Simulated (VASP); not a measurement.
# Bi, self-consistent run: which settings are enough?

Bi, I4/mmm (no. 139), 1 atom in the cell. LDA, spin-orbit coupling; PAW potentials Bi_d (LDA set). VASP 6.6.1.

Wanted: energy within 2 meV/atom; stress within 0.2 GPa.

What the run is for: all; Accuracy asked: standard.

POSCAR:
```
Bi
1.0
   -1.9814305318      1.9814305318      1.9616162265
    1.9814305318     -1.9814305318      1.9616162265
    1.9814305318      1.9814305318     -1.9616162265
Bi
1
Direct
    0.0000000000      0.0000000000      0.0000000000
```

The series start from Plane-wave cutoff (eV): 320; Smearing width (eV): 0.03; k-point mesh: 13 × 13 × 13; Electronic threshold (eV): 1e-6; Density mixing: defaults; Delay and inner steps: defaults. Each series keeps the choices made before it, and each single choice may use up half of a tolerance.

## Plane-wave cutoff (eV)

| Plane-wave cutoff (eV) | Energy less reference (meV/atom) | Stress, largest deviation (GPa) | SCF iterations | Time (s) |
|---|---|---|---|---|
| 240 | 12.2 | 1.53 | 10 | 58 |
| 280 | 4.1 | 0.28 | 9 | 54 |
| 320 | 2.7 | 0.72 | 10 | 68 |
| 370 | 1.5 | 0.33 | 10 | 72 |
| 440 | -0.4 | 0.08 | 10 | 79 |
| 550 (reference) | 0.0 | 0.00 | 10 | 142 |

Chosen: 440, the loosest value from which every tighter one stays within half of the tolerance.

## Smearing width (eV)

| Smearing width (eV) | Energy less reference (meV/atom) | Stress, largest deviation (GPa) | SCF iterations | Time (s) |
|---|---|---|---|---|
| 0.15 | -4.3 | 0.24 | 10 | 58 |
| 0.1 | -2.6 | 0.15 | 10 | 63 |
| 0.07 | -1.4 | 0.09 | 10 | 60 |
| 0.05 | -0.8 | 0.06 | 10 | 63 |
| 0.03 | -0.2 | 0.03 | 10 | 79 |
| 0.02 (reference) | 0.0 | 0.00 | 10 | 60 |

Chosen: 0.05.

These runs use the 13 × 13 × 13 mesh.

## k-point mesh

| k-point mesh | Energy less reference (meV/atom) | Stress, largest deviation (GPa) | SCF iterations | Time (s) |
|---|---|---|---|---|
| 4 × 4 × 4 | 80.0 | 1.40 | 10 | 6.4 |
| 6 × 6 × 6 | 44.9 | 0.46 | 10 | 12 |
| 7 × 7 × 7 | 8.2 | 0.46 | 10 | 15 |
| 9 × 9 × 9 | -11.2 | 0.24 | 10 | 25 |
| 11 × 11 × 11 | -5.2 | 0.13 | 10 | 41 |
| 13 × 13 × 13 | 5.7 | 0.12 | 10 | 63 |
| 16 × 16 × 16 | 2.4 | 0.06 | 10 | 118 |
| 19 × 19 × 19 (reference) | 0.0 | 0.00 | 10 | 246 |

Chosen: 19 × 19 × 19; the next looser run is off by more than half of the tolerance, so convergence isn't shown beyond this value.

## Electronic threshold (eV)

| Electronic threshold (eV) | Energy less reference (meV/atom) | Stress, largest deviation (GPa) | SCF iterations | Time (s) |
|---|---|---|---|---|
| 0.001 | -0.1 | 2.95 | 7 | 145 |
| 0.0001 | 0.0 | 0.28 | 9 | 177 |
| 1e-5 | 0.0 | 0.07 | 10 | 218 |
| 1e-6 | 0.0 | 0.07 | 10 | 246 |
| 1e-7 | 0.0 | 0.00 | 11 | 231 |
| 1e-8 (reference) | 0.0 | 0.00 | 12 | 224 |

Chosen: 1e-5.

## Density mixing

| Density mixing | Energy less reference (meV/atom) | Stress, largest deviation (GPa) | SCF iterations | Time (s) |
|---|---|---|---|---|
| defaults | 0.0 | 0.00 | 10 | 218 |
| AMIX=0.8 | 0.0 | 1.35 | 9 | 164 |
| INIMIX=0 | 0.0 | 0.07 | 10 | 161 |
| MIXPRE=0 | 0.0 | 0.03 | 10 | 173 |
| AMIX=0.4 IMIX=1 | 0.0 | 0.38 | 12 | 187 |
| AMIX=0.4 AMIN=0.6 IMIX=2 | 0.0 | 1.41 | 11 | 185 |
| AMIX=0.2 | 0.0 | 0.22 | 10 | 162 |

Chosen: defaults; no other choice that stays within half of the tolerance saves 30 % of the time.

All of these runs have EDIFF = 1e-5, as chosen above.

## Delay and inner steps

| Delay and inner steps | Energy less reference (meV/atom) | Stress, largest deviation (GPa) | SCF iterations | Time (s) |
|---|---|---|---|---|
| defaults | 0.0 | 0.00 | 10 | 218 |
| NELMDL=-2 | 0.0 | 0.07 | 18 | 279 |
| NELMDL=-8 | 0.0 | 0.17 | 12 | 185 |
| NELMDL=-12 | 0.0 | 0.17 | 16 | 209 |
| NRMM=2 | 0.0 | 0.05 | 10 | 122 |
| NRMM=6 | 0.0 | 0.00 | 10 | 148 |
| WEIMIN=0.001 | 0.0 | 0.00 | 10 | 167 |

Chosen: NRMM=2, the fastest of those that stay within half of the tolerance.

## All choices together

| Input | Energy less reference (meV/atom) | Stress, largest deviation (GPa) | Time (s) |
|---|---|---|---|
| the program's defaults (naive) | 106.7 | 2.90 | 3.6 |
| chosen settings | -0.8 | 0.10 | 122 |
| reference settings throughout | 0.0 | 0.00 | 480 |

The chosen settings stay within the tolerance of the reference run, but the reference itself isn't shown to be converged in: k-point mesh.

Values of the reference run: Stress: -1.419, 0, 0, 0, -1.419, 0, 0, 0, -1.568 GPa.

## The input

INCAR:
```
ALGO     = Normal         # electronic algorithm
EDIFF    = 1E-5           # SCF threshold, eV
ENCUT    = 440            # plane-wave cutoff, eV
GGA      = CA             # functional
GGA_COMPAT= F            
ISIF     = 2              # what is computed and relaxed
ISMEAR   = -1             # smearing method
KPAR     = 2            
LASPH    = T              # aspherical terms in the spheres
LCHARG   = F              # write CHGCAR
LORBIT   = 11             # projections on sites
LREAL    = F              # projectors in reciprocal space
LSORBIT  = T              # spin-orbit coupling
LWAVE    = F              # write WAVECAR
MAGMOM   = 0 0 0          # initial moments
NELM     = 200            # most SCF steps
NRMM     = 2            
PREC     = Accurate       # precision mode
SIGMA    = 0.05           # smearing width, eV
```

KPOINTS:
```
Automatic mesh
0
Gamma
  19 19 19
  0 0 0
```

Commands:
```
cat potpaw_LDA.64/Bi_d/POTCAR > POTCAR
mpirun -np 2 vasp_ncl > vasp.out
```

The chosen input took VASP 6.6.1 122 s on 2 cores (Intel Xeon Platinum 8259CL @ 2.50GHz (Skylake/Cascade Lake)), a shared host.

## An input that fails: smearing far too wide

It runs to its end, but against the unchanged starting input it is off by 20.5 meV/atom in the energy, 3.32 GPa in the stress.

Changes against the starting input:
```
- ISMEAR = -1
- SIGMA = 0.03
- NELM = 200
+ ISMEAR = 0
+ SIGMA = 2.0
+ NELM = 72
```
